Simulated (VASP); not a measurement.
# Si (I4/mmm) in VASP: a series of runs

Runs on Si. Level: PBE+D3(BJ). Tasks: single point.

All numbers are computed with VASP 6.6.1; they aren't measurements. Logs are shortened: lines on timing, memory, paths and dates and some standing lists are left out, and cuts for length are marked.

## (1) The cell of the first run

It takes space group I4/mmm (No. 139, tetragonal). Conventional cell: a = 3.435 Å, b = 3.435 Å, c = 2.370 Å, α = 90.00°, β = 90.00°, γ = 90.00°. Within 3.1 Å of Si (site symmetry 4/mmm) lie 10 Si at 2.37 to 2.70 Å.

## (2) Single point, PBE+D3(BJ)

INCAR

```
PREC = Accurate ; ENCUT = 520
EDIFF = 1E-7 ; ISMEAR = 0
SIGMA = 0.15 ; LREAL = F
LASPH = T ; NELM = 100
ALGO = Normal ; ISIF = 2
LWAVE = F ; LCHARG = F
GGA = PE ; IVDW = 12
NBANDS = 8
```

KPOINTS

```
Automatic mesh
0
Gamma
  26 26 26
```

POSCAR

```
Si
1.0
   -1.7174807157      1.7174807157      1.1847545694
    1.7174807157     -1.7174807157      1.1847545694
    1.7174807157      1.7174807157     -1.1847545694
Si
1
Direct
    0.0000000000      0.0000000000      0.0000000000
```

Potentials or basis: VASP PAW PBE potentials, release 64 (Si).

Run with:

```bash
$ cat potpaw_PBE.64/Si/POTCAR > POTCAR
$ mpirun -np 1 vasp_std > vasp.out
```

OUTCAR:

```text
PREC = Accurate
   ENCUT = 520
   EDIFF = 1E-7
   ISMEAR = 0
   LREAL = F
   LASPH = T
   NELM = 100
   ISIF = 2
   GGA = PE
   IVDW = 12
 IVDW          = 12

 ion  position               nearest neighbor table
   1  0.000  0.000  0.000-

  LATTYP: Found a body centered tetragonal cell.
 ALAT       =     3.4349614314
 C/A-ratio  =     0.6898211774

  Lattice vectors:

 A1 = (  -1.7174807157,   1.7174807157,   1.1847545694)
 A2 = (   1.7174807157,  -1.7174807157,   1.1847545694)
 A3 = (   1.7174807157,   1.7174807157,  -1.1847545694)

Analysis of symmetry for initial positions (statically):
=====================================================================
 Subroutine PRICEL returns:
 Original cell was already a primitive cell.

 Routine SETGRP: Setting up the symmetry group for a
 body centered tetragonal supercell.

 Subroutine GETGRP returns: Found 16 space group operations
 (whereof 16 operations were pure point group operations)
 out of a pool of 16 trial point group operations.

The static configuration has the point symmetry D_4h.

Analysis of symmetry for dynamics (positions and initial velocities):
=====================================================================
 Subroutine PRICEL returns:
 Original cell was already a primitive cell.

 Routine SETGRP: Setting up the symmetry group for a
 body centered tetragonal supercell.

 Subroutine GETGRP returns: Found 16 space group operations
 (whereof 16 operations were pure point group operations)
 out of a pool of 16 trial point group operations.

The dynamic configuration has the point symmetry D_4h.

 Subroutine INISYM returns: Found 16 space group operations
 (whereof 16 operations are pure point group operations),
 and found     1 'primitive' translations

----------------------------------------------------------------------------------------

                                     Primitive cell

  volume of cell :      13.9789

  direct lattice vectors                    reciprocal lattice vectors
    -1.717480716  1.717480716  1.184754569     0.000000000  0.291124084  0.422028336
     1.717480716 -1.717480716  1.184754569     0.291124084  0.000000000  0.422028336
     1.717480716  1.717480716 -1.184754569     0.291124084  0.291124084  0.000000000

  length of vectors
     2.702429168  2.702429168  2.702429168     0.512699862  0.512699862  0.411711628

  position of ions in fractional coordinates (direct lattice)
     0.000000000  0.000000000  0.000000000

[... 77 lines left out ...]
   EDIFFG = 0.1E-05   stopping-criterion for IOM
   NSW    =      0    number of steps for IOM
   IBRION =     -1    ionic relax: 0-MD 1-quasi-New 2-CG
   NFREE  =      0    steps in history (QN), initial steepest desc. (CG)
   ISIF   =      2    stress and relaxation
   ISYM   =      2    0-nonsym 1-usesym 2-fastsym
   POTIM  = 0.5000    time-step for ionic-motion
   TEBEG  =    0.0;   TEEND  =   0.0 temperature during run
   PSTRESS=    0.0 pullay stress
   NELECT =       4.0000    total number of electrons
   NUPDOWN=      -1.0000    fix difference up-down
   EMIN   =  10.00;   EMAX   =-10.00  energy-range for DOS
   EFERMI =   0.00;   METHOD = LEGACY
   ISMEAR =     0;   SIGMA  =   0.15  broadening in eV -4-tet -1-fermi 0-gaus
   EFERMI_NEDOS =   21; number of points for ismear=-14 and -15
   IALGO  =     38    algorithm
   IMIX   =      4    mixing-type and parameters
     AMIX     =   0.40;   BMIX     =  1.00
     AMIX_MAG =   1.60;   BMIX_MAG =  1.00
  volume/ion in A,a.u.               =      13.98        94.33
  Fermi-wavevector in a.u.,A,eV,Ry     =   1.078791  2.038620 15.834335  1.163791
  Thomas-Fermi vector in A             =   2.214739
   LORBIT       =      0    0 simple, 1 ext, 2 COOP (PROOUT), +10 PAW based schemes
   GGA     = PE    functional components
   LHFCALC =     F    Hartree Fock is set to
   AEXX    =    0.0000 exact exchange contribution
   IVDW    =    12    specifies the selected vdW correction
   LEPSILON=     F    determine dielectric tensor
   LRPA    =     F    only Hartree local field effects (RPA)
 non-spin polarized calculation
 Gauss-broadening in eV      SIGMA  =   0.15
  energy-cutoff  :      520.00
  volume of cell :       13.98
 maximum number of plane-waves:       394
   NGX = 11   NGY = 11   NGZ = 11

 number of electron       3.9999999 magnetization

 Free energy of the ion-electron system (eV)
  ---------------------------------------------------
  ext. energy  EPLUGINS =         0.00000000
  ---------------------------------------------------
  free energy    TOTEN  =        -4.86882110 eV

  energy without entropy =       -4.86438772  energy(sigma->0) =       -4.86660441

 E-fermi :  10.5348     XC(G=0): -11.2848

 val. band max:       10.5299989419   @ k =  -0.3077   0.1538  -0.0000
 cond. band min:      10.5415775545   @ k =  -0.3462  -0.4615   0.2692
 fundamental gap:      0.0115786126
 Fermi energy:        10.5348045246

 k-point     1 :       0.0000    0.0000    0.0000
  band No.  band energies     occupation
      1      -4.2690      2.00000
      2      18.1254      0.00000
      3      18.3762      0.00000
      4      18.3762      0.00000
      5      20.9892      0.00000
      6      27.5481      0.00000
      7      29.1344      0.00000
      8      29.1344      0.00000
[... 243 lines left out ...]
 k-point    24 :       0.3846    0.0385    0.0000
  band No.  band energies     occupation
      1       2.0458      2.00000
      2       8.5810      2.00000
      3      15.1056      0.00000
      4      15.9849      0.00000
      5      17.3651      0.00000
      6      20.0959      0.00000
      7      27.1524      0.00000
      8      31.7530      0.00000

 [... further k-points ...]

------------------------ aborting loop because EDIFF is reached ----------------------------------------

 Edisp (eV)   -0.44642

 E8    (eV) :    -0.1833

  FORCE on cell =-STRESS in cart. coord.  units (eV):
  Direction    XX          YY          ZZ          XY          YZ          ZX
  --------------------------------------------------------------------------------------
  -------------------------------------------------------------------------------------
  Total      -0.34700    -0.34700     1.32441     0.00000    -0.00000     0.00000
  in kB     -39.77075   -39.77075   151.79644     0.00000    -0.00000     0.00000
  external pressure =       24.08 kB  Pullay stress =        0.00 kB

 VOLUME and BASIS-vectors are now :
 -----------------------------------------------------------------------------
  energy-cutoff  :      520.00
  volume of cell :       13.98
      direct lattice vectors                 reciprocal lattice vectors
    -1.717480716  1.717480716  1.184754569     0.000000000  0.291124084  0.422028336
     1.717480716 -1.717480716  1.184754569     0.291124084  0.000000000  0.422028336
     1.717480716  1.717480716 -1.184754569     0.291124084  0.291124084  0.000000000

 POSITION                                       TOTAL-FORCE (eV/Angst)
 -----------------------------------------------------------------------------------
      0.00000      0.00000      0.00000         0.000000      0.000000     -0.000000
 -----------------------------------------------------------------------------------
    total drift:                                0.000000      0.000000     -0.000000

  FREE ENERGIE OF THE ION-ELECTRON SYSTEM (eV)
  ---------------------------------------------------
  free  energy   TOTEN  =        -5.3152373878 eV

  energy  without entropy=       -5.3108040034  energy(sigma->0) =       -5.31302070
```

stdout:

```text
POSCAR found type information on POSCAR Si
 POSCAR found :  1 types and       1 ions
 scaLAPACK will be used
 LDA part: xc-table for (Slater+PW92), standard interpolation
 POSCAR, INCAR and KPOINTS ok, starting setup
 FFT: planning ... GRIDC
 FFT: planning ... GRID_SOFT
 FFT: planning ... GRID
 WAVECAR not read
 entering main loop
```

Wall time 2.5 min (1 thread of Intel Xeon 8259CL, shared host); peak memory 0.24 GiB.

Results:

```
Free energy                : -5.3152 eV
Pressure                   : 2.4 GPa
Band gap on the k mesh     : zero (band 2 reaches 18.74 eV, above the bottom of band 3 at 6.96 eV)
Dispersion energy per atom : -0.446 eV
```

Levels at points of the mesh, in eV from the Fermi level:
| k point | band 1 | band 2 | band 3 | band 4 | band 5 | band 6 |
| --- | --- | --- | --- | --- | --- | --- |
| (0.00, 0.00, 0.00) | -14.80 | 7.59 | 7.84 | 7.84 | 10.45 | 17.01 |
| (0.50, 0.00, 0.00) | -6.10 | -4.90 | 4.80 | 5.67 | 5.75 | 9.06 |
| (0.50, 0.50, 0.00) | -9.66 | -7.73 | 11.31 | 11.55 | 13.09 | 14.93 |
| (0.50, 0.50, 0.50) | -3.92 | -3.57 | -3.57 | 0.59 | 9.14 | 10.73 |

Caveat: pairwise dispersion overbinds metals, which lowers pressure and volume.

## (3) Single point, PBE+D3(BJ)

INCAR

```
SYSTEM = Si
  PREC = Accurate
  ENCUT = 520
  EDIFF = 1E-6
  ISMEAR = 0
  SIGMA = 0.15
  LREAL = .FALSE.
  LASPH = .TRUE.
  NELM = 80
  ALGO = Normal
  ISIF = 2
  LWAVE = .FALSE.
  LCHARG = .TRUE.
  GGA = PE
  IVDW = 12
  LELF = .TRUE.
  LVHAR = .TRUE.
  NBANDS = 8
```

KPOINTS

```
Automatic mesh
0
G
  26 26 26
  0 0 0
```

POSCAR

```
Si
1.0
   -1.6727674492      1.6727674492      1.2489383275
    1.6727674492     -1.6727674492      1.2489383275
    1.6727674492      1.6727674492     -1.2489383275
Si
1
Direct
    0.0000000000      0.0000000000      0.0000000000
```

Potentials or basis: VASP PAW PBE potentials, release 64 (Si).

Run with:

```bash
$ cat potpaw_PBE.64/Si/POTCAR > POTCAR
$ mpirun -np 1 vasp_std > vasp.out
```

OUTCAR:

```text
SYSTEM = Si
   PREC = Accurate
   ENCUT = 520
   EDIFF = 1E-6
   ISMEAR = 0
   LREAL = .FALSE.
   LASPH = .TRUE.
   NELM = 80
   ISIF = 2
   GGA = PE
   IVDW = 12
 IVDW          = 12

 ion  position               nearest neighbor table
   1  0.000  0.000  0.000-

  LATTYP: Found a body centered tetragonal cell.
 ALAT       =     3.3455348984
 C/A-ratio  =     0.7466299802

  Lattice vectors:

 A1 = (  -1.6727674492,   1.6727674492,   1.2489383275)
 A2 = (   1.6727674492,  -1.6727674492,   1.2489383275)
[... 446 lines left out ...]

------------------------ aborting loop because EDIFF is reached ----------------------------------------

 Edisp (eV)   -0.44529

 E8    (eV) :    -0.1824

  FORCE on cell =-STRESS in cart. coord.  units (eV):
  Direction    XX          YY          ZZ          XY          YZ          ZX
  --------------------------------------------------------------------------------------
  -------------------------------------------------------------------------------------
  Total      -0.23470    -0.23470     0.29676     0.00000     0.00000     0.00000
  in kB     -26.89946   -26.89946    34.01332     0.00000     0.00000     0.00000
  external pressure =       -6.60 kB  Pullay stress =        0.00 kB

 VOLUME and BASIS-vectors are now :
 -----------------------------------------------------------------------------
  energy-cutoff  :      520.00
  volume of cell :       13.98
      direct lattice vectors                 reciprocal lattice vectors
    -1.672767449  1.672767449  1.248938327     0.000000000  0.298905864  0.400340024
     1.672767449 -1.672767449  1.248938327     0.298905864  0.000000000  0.400340024
     1.672767449  1.672767449 -1.248938327     0.298905864  0.298905864  0.000000000

 POSITION                                       TOTAL-FORCE (eV/Angst)
 -----------------------------------------------------------------------------------
      0.00000      0.00000      0.00000        -0.000000     -0.000000     -0.000000
 -----------------------------------------------------------------------------------
    total drift:                                0.000000      0.000000     -0.000000

  FREE ENERGIE OF THE ION-ELECTRON SYSTEM (eV)
  ---------------------------------------------------
  free  energy   TOTEN  =        -5.3697899400 eV

  energy  without entropy=       -5.3652979668  energy(sigma->0) =       -5.36754395
```

OSZICAR:

```text
N       E                     dE             d eps       ncg     rms          rms(c)
DAV:   1    -0.241211715018E+01   -0.24121E+01   -0.18510E+03 22912   0.384E+02
DAV:   2    -0.493194613178E+01   -0.25198E+01   -0.24105E+01 31640   0.305E+01
DAV:   3    -0.494587178168E+01   -0.13926E-01   -0.13915E-01 24632   0.240E+00
DAV:   4    -0.494588453469E+01   -0.12753E-04   -0.12751E-04 34584   0.772E-02
DAV:   5    -0.494588453676E+01   -0.20691E-08   -0.24869E-08 24680   0.617E-04    0.303E+00
DAV:   6    -0.493227378644E+01    0.13611E-01   -0.40297E-03 26064   0.279E-01    0.169E+00
DAV:   7    -0.492452222893E+01    0.77516E-02   -0.82845E-03 26048   0.403E-01    0.142E-01
DAV:   8    -0.492450013796E+01    0.22091E-04   -0.59015E-05 32256   0.561E-02    0.845E-03
DAV:   9    -0.492450028985E+01   -0.15190E-06   -0.89706E-07 26584   0.587E-03
   1 F= -.53697899E+01 E0= -.53675440E+01  d E =-.449197E-02
```

stdout:

```text
POSCAR found type information on POSCAR Si
 POSCAR found :  1 types and       1 ions
 scaLAPACK will be used
 LDA part: xc-table for (Slater+PW92), standard interpolation
 POSCAR, INCAR and KPOINTS ok, starting setup
 FFT: planning ... GRIDC
 FFT: planning ... GRID_SOFT
 FFT: planning ... GRID
 WAVECAR not read
 entering main loop
```

It took 97 s on 1 thread of Intel Xeon 8259CL, shared host; peak memory 0.24 GiB.

Results:

* Free energy: -5.3698 eV
* Pressure: -0.7 GPa
* Band gap on the k mesh: zero (band 2 reaches 19.62 eV, above the bottom of band 3 at 7.14 eV)
* Dispersion energy per atom: -0.445 eV

Stress tensor (GPa, compression positive):
```
-2.69  0.00  0.00
 0.00 -2.69  0.00
 0.00  0.00  3.40
```

Caveat: pairwise dispersion overbinds metals, which lowers pressure and volume.

## (4) Single point, PBE+D3(BJ)

INCAR

```
PREC = Accurate
ENCUT = 520
EDIFF = 1E-7
ISMEAR = 0
SIGMA = 0.15
LREAL = F
LASPH = T
NELM = 60
ALGO = Normal
ISIF = 2
LWAVE = F
LCHARG = F
GGA = PE
IVDW = 12
NBANDS = 8
```

KPOINTS

```
regular mesh
0
Gamma
  26 26 26
```

POSCAR

```
Si
1.0
   -1.5760401713      1.5760401713      1.4069464414
    1.5760401713     -1.5760401713      1.4069464414
    1.5760401713      1.5760401713     -1.4069464414
Si
1
Direct
    0.0000000000      0.0000000000      0.0000000000
```

Run with:

```bash
$ cat potpaw_PBE.64/Si/POTCAR > POTCAR
$ mpirun -np 1 vasp_std > vasp.out
```

It took 1.8 min on 1 thread of Intel Xeon 8259CL, shared host; peak memory 0.24 GiB.

It converged, with:

```
Free energy                : -5.3635 eV
Pressure                   : -1.4 GPa
Band gap on the k mesh     : zero (band 2 reaches 21.49 eV, above the bottom of band 3 at 6.53 eV)
Dispersion energy per atom : -0.444 eV
```

Stress tensor (GPa, compression positive):
```
 0.21  0.00  0.00
 0.00  0.21  0.00
 0.00  0.00 -4.62
```

Levels at points of the mesh, in eV from the Fermi level:
| k point | band 1 | band 2 | band 3 | band 4 | band 5 |
| --- | --- | --- | --- | --- | --- |
| (0.00, 0.00, 0.00) | -14.68 | 10.96 | 11.29 | 11.29 | 12.83 |
| (0.50, 0.00, 0.00) | -6.61 | -6.55 | 5.15 | 6.85 | 7.41 |
| (0.50, 0.50, 0.00) | -7.83 | -7.13 | 7.35 | 9.54 | 10.39 |
| (0.50, 0.50, 0.50) | -1.57 | -1.57 | 0.06 | 1.63 | 1.86 |

Caveat: pairwise dispersion overbinds metals, which lowers pressure and volume.

## (5) Summary

```tsv
cell	gap on the mesh (eV)	pressure (GPa)
a = 2.702 Å, angles 101.1, 101.1, 128.0°, 1 atom	none	2.4
a = 2.675 Å, angles 102.6, 102.6, 124.3°, 1 atom	none	-0.7
a = 2.636 Å, angles 106.6, 106.6, 115.5°, 1 atom	none	-1.4
```

Alike in all rows: task single point; level PBE+D3(BJ); potentials or basis VASP PAW PBE potentials, release 64 (Si); no spin polarisation; k mesh 26 × 26 × 26; cutoff (eV) 520; smearing gaussian 0.15 eV.

Caveats: pairwise dispersion overbinds metals, which lowers pressure and volume.

Total energies depend on the potentials used, so only differences within one code and one set of settings carry meaning.
